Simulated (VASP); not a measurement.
# BaAlGe (Amm2) in VASP: further runs, part 2 of 2

VASP 6.6.1. The steps go on from the part before.

### Step 4. Single point, LDA (shortest bond scaled by 0.76)

INCAR reads:

```
SYSTEM = BaAlGe
  ALGO = Normal
  EDIFF = 1E-6
  ENCUT = 520
  GGA = CA
  ISIF = 2
  ISMEAR = -1
  LASPH = .TRUE.
  LCHARG = .TRUE.
  LELF = .TRUE.
  LREAL = .FALSE.
  LVHAR = .TRUE.
  LWAVE = .FALSE.
  NBANDS = 20
  NELM = 60
  PREC = Accurate
  SIGMA = 0.05
```

KPOINTS reads:

```
k-points
0
G
  8 8 6
  0 0 0
```

POSCAR reads:

```
BaAlGe
1.0
    4.3526167746      0.0000000000      0.0000000000
   -2.1763083873      3.7694766997      0.0000000000
    0.0000000000      0.0000000000      5.2277673000
Ba Al Ge
1 1 1
Direct
    0.0000000000      0.0000000000      0.0000000000
    0.6266666667      0.2533333333      0.5000000000
    0.3733333333      0.7466666667      0.5000000000
```

Potentials or basis: VASP PAW LDA potentials, release 64 (Ba_sv, Al, Ge_d).

The run is started by

```bash
$ cat potpaw_LDA.64/Ba_sv/POTCAR potpaw_LDA.64/Al/POTCAR potpaw_LDA.64/Ge_d/POTCAR > POTCAR
$ mpirun -np 1 vasp_std > vasp.out
```

OUTCAR:

```text
SYSTEM = BaAlGe
   EDIFF = 1E-6
   ENCUT = 520
   GGA = CA
   ISIF = 2
   ISMEAR = -1
   LASPH = .TRUE.
   LREAL = .FALSE.
   NELM = 60
   PREC = Accurate

 ion  position               nearest neighbor table
   1  0.000  0.000  0.000-   2 3.53   3 3.53   2 3.53   3 3.53   2 3.53   2 3.53   3 3.53   3 3.53
                             2 3.84   2 3.84
   2  0.627  0.253  0.500-   3 1.91   3 2.86   3 2.86   1 3.53   1 3.53   1 3.53   1 3.53   1 3.84
                             1 3.84
   3  0.373  0.747  0.500-   2 1.91   2 2.86   2 2.86   1 3.53   1 3.53   1 3.53   1 3.53

  LATTYP: Found a hexagonal cell.
 ALAT       =     4.3526167746
 C/A-ratio  =     1.2010630778

  Lattice vectors:

 A1 = (   4.3526167746,   0.0000000000,   0.0000000000)
 A2 = (  -2.1763083873,   3.7694766997,   0.0000000000)
 A3 = (   0.0000000000,   0.0000000000,   5.2277673000)

Analysis of symmetry for initial positions (statically):
=====================================================================
 Subroutine PRICEL returns:
 Original cell was already a primitive cell.

 Routine SETGRP: Setting up the symmetry group for a
 hexagonal supercell.

 Subroutine GETGRP returns: Found  4 space group operations
 (whereof  4 operations were pure point group operations)
 out of a pool of 24 trial point group operations.

The static configuration has the point symmetry C_2v.

Analysis of symmetry for dynamics (positions and initial velocities):
=====================================================================
 Subroutine PRICEL returns:
 Original cell was already a primitive cell.

 Routine SETGRP: Setting up the symmetry group for a
 hexagonal supercell.

 Subroutine GETGRP returns: Found  4 space group operations
 (whereof  4 operations were pure point group operations)
 out of a pool of 24 trial point group operations.
[... 110 lines left out ...]
   ISYM   =      2    0-nonsym 1-usesym 2-fastsym
   POTIM  = 0.5000    time-step for ionic-motion
   TEBEG  =    0.0;   TEEND  =   0.0 temperature during run
   PSTRESS=    0.0 pullay stress
   NELECT =      27.0000    total number of electrons
   NUPDOWN=      -1.0000    fix difference up-down
   EMIN   =  10.00;   EMAX   =-10.00  energy-range for DOS
   EFERMI =   0.00;   METHOD = LEGACY
   ISMEAR =    -1;   SIGMA  =   0.05  broadening in eV -4-tet -1-fermi 0-gaus
   EFERMI_NEDOS =   21; number of points for ismear=-14 and -15
   IALGO  =     38    algorithm
   IMIX   =      4    mixing-type and parameters
     AMIX     =   0.40;   BMIX     =  1.00
     AMIX_MAG =   1.60;   BMIX_MAG =  1.00
  volume/ion in A,a.u.               =      28.59       192.94
  Fermi-wavevector in a.u.,A,eV,Ry     =   1.113645  2.104484 16.874021  1.240206
  Thomas-Fermi vector in A             =   2.250232
   LORBIT       =      0    0 simple, 1 ext, 2 COOP (PROOUT), +10 PAW based schemes
   GGA     = CA    functional components
   LHFCALC =     F    Hartree Fock is set to
   AEXX    =    0.0000 exact exchange contribution
   IVDW    =     0    specifies the selected vdW correction
   LEPSILON=     F    determine dielectric tensor
   LRPA    =     F    only Hartree local field effects (RPA)
 non-spin polarized calculation
  energy-cutoff  :      520.00
  volume of cell :       85.77
 maximum number of plane-waves:      2332
   NGX = 17   NGY = 17   NGZ = 19

 number of electron      26.9999998 magnetization

 Free energy of the ion-electron system (eV)
  ---------------------------------------------------
  ext. energy  EPLUGINS =         0.00000000
  ---------------------------------------------------
  free energy    TOTEN  =       -10.73009127 eV

  energy without entropy =      -10.70931868  energy(sigma->0) =      -10.71970498

 E-fermi :   3.8204     XC(G=0):  -9.4158

 val. band max:        3.8064731495   @ k =  -0.2500  -0.3750   0.5000
 cond. band min:       3.8302920522   @ k =   0.0000   0.3750   0.0000
 fundamental gap:      0.0238189026
 Fermi energy:         3.8203990452

 k-point     1 :       0.0000    0.0000    0.0000
  band No.  band energies     occupation
      1     -24.1165      2.00000
      2     -20.8199      2.00000
      3     -20.6918      2.00000
      4     -20.6801      2.00000
      5     -20.5494      2.00000
      6     -20.5485      2.00000
[... 541 lines left out ...]
     19       7.6176      0.00000
     20       7.9680      0.00000

 [... further k-points ...]
[... 5 lines left out ...]
  --------------------------------------------------------------------------------------
  -------------------------------------------------------------------------------------
  Total       -1.7005566     15.1737692     -1.9678549      0.0000000      0.0000000      0.0000000
  in kB      -31.7653713    283.4368500    -36.7583420      0.0000000      0.0000000      0.0000000
  external PRESSURE =      71.6377122 kB  Pullay stress =       0.0000000 kB

 VOLUME and BASIS-vectors are now :
 -----------------------------------------------------------------------------
  energy-cutoff  :      520.00
  volume of cell :       85.77
      direct lattice vectors                 reciprocal lattice vectors
     4.352616775  0.000000000  0.000000000     0.229746852  0.132644407  0.000000000
    -2.176308387  3.769476700  0.000000000     0.000000000  0.265288813  0.000000000
     0.000000000  0.000000000  5.227767300     0.000000000  0.000000000  0.191286249

 POSITION                                       TOTAL-FORCE (eV/Angst)
 -----------------------------------------------------------------------------------
      0.00000      0.00000      0.00000         0.000000     -0.052503      0.000000
      2.17631      0.95493      2.61388         0.000000     10.880287      0.000000
     -0.00000      2.81454      2.61388        -0.000000    -10.827784      0.000000
 -----------------------------------------------------------------------------------
    total drift:                                0.000006     -0.001343      0.000000

  FREE ENERGIE OF THE ION-ELECTRON SYSTEM (eV)
  ---------------------------------------------------
  free  energy   TOTEN  =       -10.7300912721 eV

  energy  without entropy=      -10.7093186832  energy(sigma->0) =      -10.71970498
```

stdout:

```text
POSCAR found type information on POSCAR BaAlGe
 POSCAR found :  3 types and       3 ions
 scaLAPACK will be used
 LDA part: xc-table for (Slater(with rela. corr.)+CA(PZ))
 , standard interpolation
 POSCAR, INCAR and KPOINTS ok, starting setup
 FFT: planning ... GRIDC
 FFT: planning ... GRID_SOFT
 FFT: planning ... GRID
 WAVECAR not read
 entering main loop
```

It took 46 s on 1 thread of Intel Xeon 6975P-C (Granite Rapids), shared host; peak memory 0.28 GiB.

What came out:

| Quantity | Value |
| --- | --- |
| Free energy | -10.7301 eV |
| Pressure | 7.2 GPa |
| Largest force | 10.880 eV/Å |
| Band gap on the k mesh | zero (an odd number of electrons rules out a gap without spin polarisation) |

Forces on the atoms (eV/Å):
```
Ba    0.000  -0.053   0.000
Al    0.000  10.880   0.000
Ge    0.000 -10.828   0.000
```

Caveat: the cell differs from its parent crystal (shortest bond scaled by 0.76); the stress differs along the axes, from -4 to 28 GPa; spin-orbit coupling is left out, which moves the levels of the heavy elements; forces of over 1 eV/Å act on the atoms, so gaps and moduli don't describe the material at rest.

### Step 5. Single point, LDA (shortest bond scaled by 0.7)

INCAR reads:

```
ALGO = Normal ; EDIFF = 1E-6
ENCUT = 520 ; ISIF = 2
ISMEAR = -1 ; LASPH = True
LCHARG = False ; LREAL = False
LWAVE = False ; NBANDS = 20
NELM = 60 ; PREC = Accurate
SIGMA = 0.05
```

KPOINTS reads:

```
k-points
0
Gamma
  8 8 6
```

POSCAR reads:

```
BaAlGe
1.0
    4.3526167746      0.0000000000      0.0000000000
   -2.1763083873      3.7694766997      0.0000000000
    0.0000000000      0.0000000000      5.2277673000
Ba Al Ge
1 1 1
Direct
    0.0000000000      0.0000000000      0.0000000000
    0.6166666667      0.2333333333      0.5000000000
    0.3833333333      0.7666666667      0.5000000000
```

The run is started by

```bash
$ cat potpaw_LDA.64/Ba_sv/POTCAR potpaw_LDA.64/Al/POTCAR potpaw_LDA.64/Ge_d/POTCAR > POTCAR
$ mpirun -np 1 vasp_std > vasp.out
```

Wall time 48 s (1 thread of Intel Xeon 6975P-C (Granite Rapids), shared host); peak memory 0.28 GiB.

The run converged. Its results:

| Property | Result |
| --- | --- |
| Free energy | -8.5759 eV |
| Pressure | 14.9 GPa |
| Largest force | 18.411 eV/Å |
| Band gap on the k mesh | zero (an odd number of electrons rules out a gap without spin polarisation) |

Forces on the atoms (eV/Å):
```
Ba    0.000  -0.088   0.000
Al    0.000  18.411   0.000
Ge    0.000 -18.323   0.000
```

Stress tensor (GPa, compression positive):
```
-2.42  0.00  0.00
 0.00 51.31  0.00
 0.00  0.00 -4.28
```

Levels at points of the mesh, in eV from the Fermi level:
```tsv
k point	band 10	band 11	band 12	band 13	band 14	band 15	band 16	band 17
(0.00, 0.00, 0.00)	-10.22	-1.83	-1.78	-0.61	-0.08	0.19	1.32	3.14
(0.50, 0.00, 0.00)	-9.10	-4.86	-2.47	-1.57	-0.92	1.90	2.33	2.82
(0.00, 0.50, 0.00)	-9.19	-5.37	-1.45	-1.14	-0.10	-0.10	2.13	2.51
(0.00, 0.00, 0.50)	-9.52	-3.73	-1.37	-0.59	0.33	1.34	1.91	2.19
(0.50, 0.00, 0.50)	-9.45	-4.24	-1.77	-1.59	-0.75	-0.04	3.04	3.59
(0.00, 0.50, 0.50)	-8.87	-5.58	-2.47	-2.10	0.25	2.17	2.66	4.14
```

Caveat: the cell differs from its parent crystal (shortest bond scaled by 0.7); the stress differs along the axes, from -4 to 51 GPa; spin-orbit coupling is left out, which moves the levels of the heavy elements; forces of over 1 eV/Å act on the atoms, so gaps and moduli don't describe the material at rest.

### Step 6. Single point, LDA (shortest bond scaled by 0.58)

INCAR reads:

```
  PREC = Accurate
  ENCUT = 520
  EDIFF = 1E-6
  ISMEAR = -1
  SIGMA = 0.05
  LREAL = F
  LASPH = T
  NELM = 60
  ALGO = Normal
  ISIF = 2
  LWAVE = F
  LCHARG = T
  LELF = T
  LVHAR = T
  NBANDS = 20
```

KPOINTS reads:

```
Automatic mesh
0
Gamma
  8 8 6
```

POSCAR reads:

```
BaAlGe
1.0
    4.3526167746      0.0000000000      0.0000000000
   -2.1763083873      3.7694766997      0.0000000000
    0.0000000000      0.0000000000      5.2277673000
Ba Al Ge
1 1 1
Direct
    0.0000000000      0.0000000000      0.0000000000
    0.5966666667      0.1933333333      0.5000000000
    0.4033333333      0.8066666667      0.5000000000
```

Potentials or basis: VASP PAW LDA potentials, release 64 (Ba_sv, Al, Ge_d).

The run is started by

```bash
$ cat potpaw_LDA.64/Ba_sv/POTCAR potpaw_LDA.64/Al/POTCAR potpaw_LDA.64/Ge_d/POTCAR > POTCAR
$ mpirun -np 1 vasp_std > vasp.out
```

OUTCAR:

```text
PREC = Accurate
   ENCUT = 520
   EDIFF = 1E-6
   ISMEAR = -1
   LREAL = F
   LASPH = T
   NELM = 60
   ISIF = 2

 ion  position               nearest neighbor table
   1  0.000  0.000  0.000-   2 3.48   2 3.48   3 3.48   3 3.48   3 3.48   3 3.48   2 3.48   2 3.48
                             2 4.01   2 4.01
   2  0.597  0.193  0.500-   3 1.46   1 3.48   1 3.48   1 3.48   1 3.48   1 4.01   1 4.01
   3  0.403  0.807  0.500-   2 1.46   1 3.48   1 3.48   1 3.48   1 3.48

 -----------------------------------------------------------------------------
[... 764 lines left out ...]
  --------------------------------------------------------------------------------------
  -------------------------------------------------------------------------------------
  Total       -0.5372287     68.4641242     -2.8488870      0.0000000      0.0000000      0.0000000
  in kB      -10.0351080   1278.8685200    -53.2154896      0.0000000      0.0000000      0.0000000
  external PRESSURE =     405.2059741 kB  Pullay stress =       0.0000000 kB

 VOLUME and BASIS-vectors are now :
 -----------------------------------------------------------------------------
  energy-cutoff  :      520.00
  volume of cell :       85.77
      direct lattice vectors                 reciprocal lattice vectors
     4.352616775  0.000000000  0.000000000     0.229746852  0.132644407  0.000000000
    -2.176308387  3.769476700  0.000000000     0.000000000  0.265288813  0.000000000
     0.000000000  0.000000000  5.227767300     0.000000000  0.000000000  0.191286249

 POSITION                                       TOTAL-FORCE (eV/Angst)
 -----------------------------------------------------------------------------------
      0.00000      0.00000      0.00000         0.000000     -0.124066      0.000000
      2.17631      0.72877      2.61388         0.000000     48.818623      0.000000
     -0.00000      3.04071      2.61388        -0.000000    -48.694557      0.000000
 -----------------------------------------------------------------------------------
    total drift:                                0.000007     -0.006876      0.000000

  FREE ENERGIE OF THE ION-ELECTRON SYSTEM (eV)
  ---------------------------------------------------
  free  energy   TOTEN  =         1.0191393144 eV

  energy  without entropy=        1.0408818128  energy(sigma->0) =        1.03001056
```

stdout:

```text
POSCAR found type information on POSCAR BaAlGe
 POSCAR found :  3 types and       3 ions
 scaLAPACK will be used
 LDA part: xc-table for (Slater(with rela. corr.)+CA(PZ))
 , standard interpolation
 -----------------------------------------------------------------------------
|                                                                             |
|           W    W    AA    RRRRR   N    N  II  N    N   GGGG   !!!           |
|           W    W   A  A   R    R  NN   N  II  NN   N  G    G  !!!           |
|           W    W  A    A  R    R  N N  N  II  N N  N  G       !!!           |
|           W WW W  AAAAAA  RRRRR   N  N N  II  N  N N  G  GGG   !            |
|           WW  WW  A    A  R   R   N   NN  II  N   NN  G    G                |
|           W    W  A    A  R    R  N    N  II  N    N   GGGG   !!!           |
|                                                                             |
|     The distance between some ions is very small. Please check the          |
|     nearest-neighbor list in the OUTCAR file.                               |
|     I HOPE YOU KNOW WHAT YOU ARE DOING!                                     |
|                                                                             |
 -----------------------------------------------------------------------------

 POSCAR, INCAR and KPOINTS ok, starting setup
 FFT: planning ... GRIDC
 FFT: planning ... GRID_SOFT
 FFT: planning ... GRID
 WAVECAR not read
 entering main loop
```

Run time: 48 s. Hardware: 1 thread of Intel Xeon 6975P-C (Granite Rapids), shared host; peak memory 0.28 GiB.

Results:

```
Free energy            : 1.0191 eV
Pressure               : 40.5 GPa
Largest force          : 48.819 eV/Å
Band gap on the k mesh : zero (an odd number of electrons rules out a gap without spin polarisation)
```

Forces on the atoms (eV/Å):
```
Ba    0.000  -0.124   0.000
Al    0.000  48.819   0.000
Ge    0.000 -48.695   0.000
```

Stress tensor (GPa, compression positive):
```
 -1.00   0.00   0.00
  0.00 127.89   0.00
  0.00   0.00  -5.32
```

Levels at points of the mesh, in eV from the Fermi level:
| k point | band 9 | band 10 | band 11 | band 12 | band 13 | band 14 | band 15 | band 16 | band 17 | band 18 |
| --- | --- | --- | --- | --- | --- | --- | --- | --- | --- | --- |
| (0.00, 0.00, 0.00) | -13.28 | -10.38 | -2.33 | -1.47 | -0.79 | -0.57 | -0.03 | 1.24 | 3.02 | 3.13 |
| (0.50, 0.00, 0.00) | -13.37 | -9.32 | -4.71 | -3.10 | -1.84 | -0.44 | 1.69 | 2.51 | 2.85 | 3.63 |
| (0.00, 0.50, 0.00) | -13.39 | -9.52 | -4.92 | -1.86 | -1.72 | -0.25 | -0.17 | 2.24 | 2.26 | 4.06 |
| (0.00, 0.00, 0.50) | -13.27 | -9.67 | -4.10 | -1.43 | -0.66 | 0.08 | 0.86 | 2.05 | 2.24 | 2.54 |
| (0.50, 0.00, 0.50) | -13.39 | -9.71 | -4.00 | -2.20 | -1.34 | -0.79 | -0.56 | 2.83 | 3.52 | 4.72 |
| (0.00, 0.50, 0.50) | -13.38 | -9.11 | -5.18 | -3.15 | -2.51 | 0.47 | 2.30 | 2.48 | 4.07 | 5.13 |

Caveat: the cell differs from its parent crystal (shortest bond scaled by 0.58); atoms lie so close that the PAW spheres overlap strongly, which falsifies energies and pressures; the stress differs along the axes, from -5 to 128 GPa; spin-orbit coupling is left out, which moves the levels of the heavy elements; forces of over 1 eV/Å act on the atoms, so gaps and moduli don't describe the material at rest.

### Step 7. Summary

| cell | gap on the mesh (eV) | pressure (GPa) | largest force (eV/Å) |
| --- | --- | --- | --- |
| as given, shortest bond scaled by 0.82 | none | 2.2 | 6.30 |
| as given, shortest bond scaled by 0.76 | none | 7.2 | 10.88 |
| as given, shortest bond scaled by 0.7 | none | 14.9 | 18.41 |
| as given, shortest bond scaled by 0.58 | none | 40.5 | 48.82 |

Alike in all rows: task single point; level LDA; potentials or basis VASP PAW LDA potentials, release 64 (Ba_sv, Al, Ge_d); no spin polarisation; k mesh 8 × 8 × 6; cutoff (eV) 520; smearing fermi-dirac 0.05 eV.

Caveats: spin-orbit coupling is left out, which moves the levels of the heavy elements; forces of over 1 eV/Å act on the atoms, so gaps and moduli don't describe the material at rest; the stress differs along the axes, from -4 to 14 GPa (at least some runs); the stress differs along the axes, from -4 to 28 GPa (at least some runs); the stress differs along the axes, from -4 to 51 GPa (at least some runs); atoms lie so close that the PAW spheres overlap strongly, which falsifies energies and pressures (at least some runs); the stress differs along the axes, from -5 to 128 GPa (at least some runs).

Absolute energies hang on the potentials; compare differences alone.

The gap in the log of VASP goes by the Fermi energy; the results here count the filled bands.